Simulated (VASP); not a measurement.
# ZnPt (P4/mmm) in VASP: a series of runs

ZnPt is run at these levels: r2SCAN; tasks: single point.

All numbers are computed with VASP 6.6.1; they aren't measurements. Logs are shortened: lines on timing, memory, paths and dates and some standing lists are left out, and cuts for length are marked.

## 1. The cell of the first run

It takes space group P4/mmm (No. 123, tetragonal). Conventional cell: a = 2.880 Å, b = 2.880 Å, c = 3.513 Å, α = 90.00°, β = 90.00°, γ = 90.00°. Zn (site symmetry 4/mmm) has 8 Pt at 2.69 Å and 6 Zn at 2.88 to 3.51 Å within 3.6 Å. Pt (site symmetry 4/mmm) has 8 Zn at 2.69 Å and 6 Pt at 2.88 to 3.51 Å within 3.6 Å.

## 2. Single point, r2SCAN (14.57 Å³/atom)

File POSCAR:

```
ZnPt
1.0
    2.8798899155      0.0000000000      0.0000000000
    0.0000000000      2.8798899155      0.0000000000
    0.0000000000      0.0000000000      3.5131589603
Zn Pt
1 1
Direct
    0.5000000000      0.5000000000      0.5000000000
    0.0000000000      0.0000000000      0.0000000000
```

File INCAR.step1:

```
SYSTEM = ZnPt
ALGO = Normal
EDIFF = 1E-4
ENCUT = 520
GGA = PE
ISMEAR = 0
LASPH = .TRUE.
LCHARG = .FALSE.
LREAL = .FALSE.
LWAVE = .TRUE.
NBANDS = 18
NELM = 100
PREC = Accurate
SIGMA = 0.1
```

File INCAR.step2:

```
SYSTEM = ZnPt
ALGO = Normal
EDIFF = 1E-6
ENCUT = 520
ISIF = 2
ISMEAR = 0
ISTART = 1
LASPH = .TRUE.
LCHARG = .FALSE.
LMIXTAU = .TRUE.
LREAL = .FALSE.
LWAVE = .FALSE.
METAGGA = R2SCAN
NBANDS = 18
NELM = 100
PREC = Accurate
SIGMA = 0.1
```

File KPOINTS:

```
k-points
0
G
  14 14 12
  0 0 0
```

Potentials or basis: VASP PAW PBE potentials, release 64 (Zn, Pt).

Command:

```bash
> cat potpaw_PBE.64/Zn/POTCAR potpaw_PBE.64/Pt/POTCAR > POTCAR
> cp INCAR.step1 INCAR
> mpirun -np 1 vasp_std > vasp.out
> cp INCAR.step2 INCAR
> mpirun -np 1 vasp_std > vasp.out
```

OUTCAR:

```text
SYSTEM = ZnPt
   EDIFF = 1E-6
   ENCUT = 520
   ISIF = 2
   ISMEAR = 0
   ISTART = 1
   LASPH = .TRUE.
   LREAL = .FALSE.
   METAGGA = R2SCAN
   NELM = 100
   PREC = Accurate

 ion  position               nearest neighbor table
   1  0.500  0.500  0.500-   2 2.69   2 2.69   2 2.69   2 2.69   2 2.69   2 2.69   2 2.69   2 2.69

   2  0.000  0.000  0.000-   1 2.69   1 2.69   1 2.69   1 2.69   1 2.69   1 2.69   1 2.69   1 2.69

  LATTYP: Found a simple tetragonal cell.
 ALAT       =     2.8798899155
 C/A-ratio  =     1.2198934902

  Lattice vectors:

 A1 = (   2.8798899155,   0.0000000000,   0.0000000000)
 A2 = (   0.0000000000,   2.8798899155,   0.0000000000)
 A3 = (   0.0000000000,   0.0000000000,   3.5131589603)

Analysis of symmetry for initial positions (statically):
=====================================================================
 Subroutine PRICEL returns:
 Original cell was already a primitive cell.

 Routine SETGRP: Setting up the symmetry group for a
 simple tetragonal supercell.

 Subroutine GETGRP returns: Found 16 space group operations
 (whereof 16 operations were pure point group operations)
 out of a pool of 16 trial point group operations.

The static configuration has the point symmetry D_4h.

Analysis of symmetry for dynamics (positions and initial velocities):
=====================================================================
 Subroutine PRICEL returns:
 Original cell was already a primitive cell.

 Routine SETGRP: Setting up the symmetry group for a
 simple tetragonal supercell.

 Subroutine GETGRP returns: Found 16 space group operations
 (whereof 16 operations were pure point group operations)
 out of a pool of 16 trial point group operations.

The dynamic configuration has the point symmetry D_4h.

 Subroutine INISYM returns: Found 16 space group operations
 (whereof 16 operations are pure point group operations),
 and found     1 'primitive' translations

----------------------------------------------------------------------------------------

                                     Primitive cell

  volume of cell :      29.1373

  direct lattice vectors                    reciprocal lattice vectors
     2.879889916  0.000000000  0.000000000     0.347235495  0.000000000  0.000000000
     0.000000000  2.879889916  0.000000000     0.000000000  0.347235495  0.000000000
     0.000000000  0.000000000  3.513158960     0.000000000  0.000000000  0.284644108

  length of vectors
     2.879889916  2.879889916  3.513158960     0.347235495  0.347235495  0.284644108

  position of ions in fractional coordinates (direct lattice)
     0.500000000  0.500000000  0.500000000
     0.000000000  0.000000000  0.000000000

  ion indices of the primitive-cell ions
   primitive index   ion index
                 1           1
                 2           2

----------------------------------------------------------------------------------------

 KPOINTS: k-points

Automatic generation of k-mesh.
 Grid dimensions read from file:
 generate k-points for:   14   14   12

 Generating k-lattice:

  Cartesian coordinates                     Fractional coordinates (reciprocal lattice)
     0.024802535  0.000000000  0.000000000     0.071428571  0.000000000  0.000000000
     0.000000000  0.024802535  0.000000000     0.000000000  0.071428571  0.000000000
     0.000000000  0.000000000  0.023720342     0.000000000  0.000000000  0.083333333

  Length of vectors
     0.024802535  0.024802535  0.023720342

  Shift w.r.t. Gamma in fractional coordinates (k-lattice)
     0.000000000  0.000000000  0.000000000

 Subroutine IBZKPT returns following result:
 ===========================================

 Found    252 irreducible k-points:

 Following reciprocal coordinates:
            Coordinates               Weight
  0.000000  0.000000  0.000000      1.000000
  0.071429  0.000000  0.000000      4.000000
  0.142857  0.000000  0.000000      4.000000
  0.214286  0.000000  0.000000      4.000000
  0.285714  0.000000  0.000000      4.000000
  0.357143  0.000000  0.000000      4.000000
[... 16 lines left out ...]
  0.285714  0.214286  0.000000      8.000000
  0.357143  0.214286  0.000000      8.000000
 [... further k-points ...]
   k-points           NKPTS =    252   k-points in BZ     NKDIM =    252   number of bands    NBANDS=     18
   number of dos      NEDOS =    301   number of ions     NIONS =      2
   total plane-waves  NPLWV =  16128
   dimension x,y,z NGX =    24 NGY =   24 NGZ =   28
   dimension x,y,z NGXF=    48 NGYF=   48 NGZF=   56
   ions per type =               1   1
   NGX,Y,Z   is equivalent  to a cutoff of  13.85, 13.85, 13.25 a.u.
   NGXF,Y,Z  is equivalent  to a cutoff of  27.71, 27.71, 26.50 a.u.
 SYSTEM =  ZnPt
   PREC   = accura    normal or accurate (medium, high low for compatibility)
   ISTART =      1    job   : 0-new  1-cont  2-samecut
   ICHARG =      0    charge: 1-file 2-atom 10-const
   ISPIN  =      1    spin polarized calculation?
   LNONCOLLINEAR =      F non collinear calculations
   LSORBIT =      F    spin-orbit coupling
   LASPH  =      T    aspherical Exc in radial PAW
   ENCUT  =  520.0 eV  38.22 Ry    6.18 a.u.   5.35  5.35  6.53*2*pi/ulx,y,z
   NELM   =    100;   NELMIN=  2; NELMDL=  0     # of ELM steps
   EDIFF  = 0.1E-05   stopping-criterion for ELM
   LREAL  =      F    real-space projection
   EDIFFG = 0.1E-04   stopping-criterion for IOM
   NSW    =      0    number of steps for IOM
   IBRION =     -1    ionic relax: 0-MD 1-quasi-New 2-CG
   NFREE  =      0    steps in history (QN), initial steepest desc. (CG)
   ISIF   =      2    stress and relaxation
   ISYM   =      2    0-nonsym 1-usesym 2-fastsym
   POTIM  = 0.5000    time-step for ionic-motion
   TEBEG  =    0.0;   TEEND  =   0.0 temperature during run
   PSTRESS=    0.0 pullay stress
   NELECT =      22.0000    total number of electrons
   NUPDOWN=      -1.0000    fix difference up-down
   EMIN   =  10.00;   EMAX   =-10.00  energy-range for DOS
   EFERMI =   0.00;   METHOD = LEGACY
   ISMEAR =     0;   SIGMA  =   0.10  broadening in eV -4-tet -1-fermi 0-gaus
   EFERMI_NEDOS =   21; number of points for ismear=-14 and -15
   IALGO  =     38    algorithm
   IMIX   =      4    mixing-type and parameters
     AMIX     =   0.40;   BMIX     =  1.00
     AMIX_MAG =   1.60;   BMIX_MAG =  1.00
  volume/ion in A,a.u.               =      14.57        98.31
  Fermi-wavevector in a.u.,A,eV,Ry     =   1.490731  2.817073 30.235929  2.222278
  Thomas-Fermi vector in A             =   2.603475
   LORBIT       =      0    0 simple, 1 ext, 2 COOP (PROOUT), +10 PAW based schemes
   METAGGA = R2SCAN    functional components
   LHFCALC =     F    Hartree Fock is set to
   AEXX    =    0.0000 exact exchange contribution
   IVDW    =     0    specifies the selected vdW correction
   LEPSILON=     F    determine dielectric tensor
   LRPA    =     F    only Hartree local field effects (RPA)
 non-spin polarized calculation
 Gauss-broadening in eV      SIGMA  =   0.10
  energy-cutoff  :      520.00
  volume of cell :       29.14
 maximum number of plane-waves:       804
 NGX is ok and might be reduce to    24
   NGX = 11   NGY = 11   NGZ = 13

 number of electron      22.0000000 magnetization

 Free energy of the ion-electron system (eV)
  ---------------------------------------------------
  ext. energy  EPLUGINS =         0.00000000
  ---------------------------------------------------
  free energy    TOTEN  =       -61.64615126 eV

  energy without entropy =      -61.64413525  energy(sigma->0) =      -61.64514326

 E-fermi :   7.0621     XC(G=0): -13.8673

 val. band max:        7.0566263128   @ k =   0.0714   0.0000   0.2500
 cond. band min:       7.0758436558   @ k =   0.4286   0.0714   0.4167
 fundamental gap:      0.0192173430
 Fermi energy:         7.0620636072

 k-point     1 :       0.0000    0.0000    0.0000
  band No.  band energies     occupation
      1      -3.5427      2.00000
      2      -0.8914      2.00000
      3      -0.8670      2.00000
      4      -0.1286      2.00000
      5      -0.1286      2.00000
      6       0.0834      2.00000
[... 10 lines left out ...]
     17      23.1916      0.00000
     18      25.2640      0.00000

 k-point     2 :       0.0714    0.0000    0.0000
  band No.  band energies     occupation
      1      -3.4268      2.00000
      2      -0.8623      2.00000
      3      -0.8361      2.00000
      4      -0.1387      2.00000
      5      -0.1198      2.00000
      6       0.0738      2.00000
[... 10 lines left out ...]
     17      23.8853      0.00000
     18      25.3199      0.00000

 k-point     3 :       0.1429    0.0000    0.0000
  band No.  band energies     occupation
      1      -3.0860      2.00000
      2      -0.7992      2.00000
      3      -0.7324      2.00000
      4      -0.1666      2.00000
      5      -0.0953      2.00000
      6       0.0469      2.00000
[... 10 lines left out ...]
     17      25.2909      0.00000
     18      25.9642      0.00000

 k-point     4 :       0.2143    0.0000    0.0000
  band No.  band energies     occupation
      1      -2.5423      2.00000
      2      -0.7121      2.00000
      3      -0.5799      2.00000
      4      -0.2056      2.00000
      5      -0.0595      2.00000
      6       0.0087      2.00000
[... 10 lines left out ...]
     17      24.6010      0.00000
     18      26.6905      0.00000

 k-point     5 :       0.2857    0.0000    0.0000
  band No.  band energies     occupation
      1      -1.8374      2.00000
      2      -0.6108      2.00000
      3      -0.4111      2.00000
      4      -0.2468      2.00000
      5      -0.0331      2.00000
      6      -0.0193      2.00000
[... 10 lines left out ...]
     17      23.2090      0.00000
     18      25.5841      0.00000

 k-point     6 :       0.3571    0.0000    0.0000
  band No.  band energies     occupation
      1      -1.0663      2.00000
      2      -0.5000      2.00000
      3      -0.2819      2.00000
      4      -0.2398      2.00000
      5      -0.0700      2.00000
      6       0.0174      2.00000
[... 10 lines left out ...]
     17      21.5844      0.00000
     18      24.0435      0.00000

 k-point     7 :       0.4286    0.0000    0.0000
  band No.  band energies     occupation
      1      -0.5862      2.00000
      2      -0.3232      2.00000
      3      -0.3048      2.00000
      4      -0.0952      2.00000
      5       0.0430      2.00000
      6       0.0496      2.00000
[... 10 lines left out ...]
     17      21.5008      0.00000
     18      22.7843      0.00000

 k-point     8 :       0.5000    0.0000    0.0000
  band No.  band energies     occupation
      1      -0.5175      2.00000
      2      -0.3127      2.00000
      3      -0.2433      2.00000
      4      -0.1041      2.00000
      5       0.0522      2.00000
      6       0.3415      2.00000
[... 10 lines left out ...]
     17      22.2967      0.00000
     18      23.0337      0.00000
[... 229 lines left out ...]
     17      21.7827      0.00000
     18      22.9885      0.00000

 k-point    20 :       0.4286    0.1429    0.0000
  band No.  band energies     occupation
      1      -0.5554      2.00000
      2      -0.3837      2.00000
      3      -0.3688      2.00000
      4      -0.3193      2.00000
      5      -0.1373      2.00000
      6       0.7460      2.00000
[... 10 lines left out ...]
     17      20.0492      0.00000
     18      22.5317      0.00000

 k-point    21 :       0.5000    0.1429    0.0000
  band No.  band energies     occupation
      1      -0.4611      2.00000
      2      -0.3895      2.00000
      3      -0.3507      2.00000
      4      -0.3286      2.00000
      5      -0.1481      2.00000
      6       1.1418      2.00000
[... 10 lines left out ...]
     17      18.8737      0.00000
     18      22.4018      0.00000

 k-point    22 :       0.2143    0.2143    0.0000
  band No.  band energies     occupation
      1      -1.6740      2.00000
      2      -0.5274      2.00000
      3      -0.4289      2.00000
      4      -0.3489      2.00000
      5      -0.1109      2.00000
      6       0.0099      2.00000
[... 10 lines left out ...]
     17      24.3607      0.00000
     18      24.7769      0.00000

 k-point    23 :       0.2857    0.2143    0.0000
  band No.  band energies     occupation
      1      -1.1813      2.00000
      2      -0.4883      2.00000
      3      -0.4094      2.00000
      4      -0.3048      2.00000
      5      -0.1688      2.00000
      6       0.1596      2.00000
[... 10 lines left out ...]
     17      22.9309      0.00000
     18      23.6394      0.00000

 k-point    24 :       0.3571    0.2143    0.0000
  band No.  band energies     occupation
      1      -0.8387      2.00000
      2      -0.4635      2.00000
      3      -0.4516      2.00000
      4      -0.2383      2.00000
      5      -0.2219      2.00000
      6       0.5994      2.00000
[... 10 lines left out ...]
     17      21.4194      0.00000
     18      22.6584      0.00000

 [... further k-points ...]

------------------------ aborting loop because EDIFF is reached ----------------------------------------

  FORCE on cell =-STRESS in cart. coord.  units (eV):
  Direction    XX          YY          ZZ          XY          YZ          ZX
  --------------------------------------------------------------------------------------
  -------------------------------------------------------------------------------------
  Total       -0.8671061     -0.8671061     -0.7902490      0.0000000     -0.0000000      0.0000000
  in kB      -47.6796727    -47.6796727    -43.4535218      0.0000000     -0.0000000      0.0000000
  external PRESSURE =     -46.2709558 kB  Pullay stress =       0.0000000 kB

 VOLUME and BASIS-vectors are now :
 -----------------------------------------------------------------------------
  energy-cutoff  :      520.00
  volume of cell :       29.14
      direct lattice vectors                 reciprocal lattice vectors
     2.879889916  0.000000000  0.000000000     0.347235495  0.000000000  0.000000000
     0.000000000  2.879889916  0.000000000     0.000000000  0.347235495  0.000000000
     0.000000000  0.000000000  3.513158960     0.000000000  0.000000000  0.284644108

 POSITION                                       TOTAL-FORCE (eV/Angst)
 -----------------------------------------------------------------------------------
      1.43994      1.43994      1.75658         0.000000      0.000000      0.000000
      0.00000      0.00000      0.00000         0.000000      0.000000      0.000000
 -----------------------------------------------------------------------------------
    total drift:                                0.000000      0.000000     -0.000000

  FREE ENERGIE OF THE ION-ELECTRON SYSTEM (eV)
  ---------------------------------------------------
  free  energy   TOTEN  =       -61.6461512619 eV

  energy  without entropy=      -61.6441352537  energy(sigma->0) =      -61.64514326
```

Wall time 4.5 min (1 thread of Intel Xeon 6975P-C (Granite Rapids), shared host); peak memory 0.26 GiB.

Results:

- Free energy: -61.6462 eV
- Pressure: -4.6 GPa
- Band gap on the k mesh: zero (bands 11 and 12 overlap by 5.16 eV)

Levels at points of the mesh, in eV from the Fermi level:
```csv
k point,band 9,band 10,band 11,band 12,band 13,band 14
"(0.00, 0.00, 0.00)",-1.62,-1.62,-1.08,2.69,8.80,8.80
"(0.50, 0.00, 0.00)",-4.18,-2.78,-1.70,1.18,9.62,10.03
"(0.50, 0.50, 0.00)",-2.71,-0.34,-0.34,0.17,5.18,5.90
"(0.00, 0.00, 0.50)",-2.51,-2.51,-1.97,-1.14,12.72,14.35
"(0.50, 0.00, 0.50)",-1.80,-1.70,-1.29,-1.23,3.13,4.46
"(0.50, 0.50, 0.50)",-1.36,0.18,3.14,5.24,5.24,5.69
```

Caveat: the cell stands under tension; the PAW data sets were made with another functional, which shifts forces and pressure a little; spin-orbit coupling is left out, which moves the levels of the heavy elements.

(Continued in part 2 of 2.)

The gap in the log of VASP goes by the Fermi energy; the results here count the filled bands.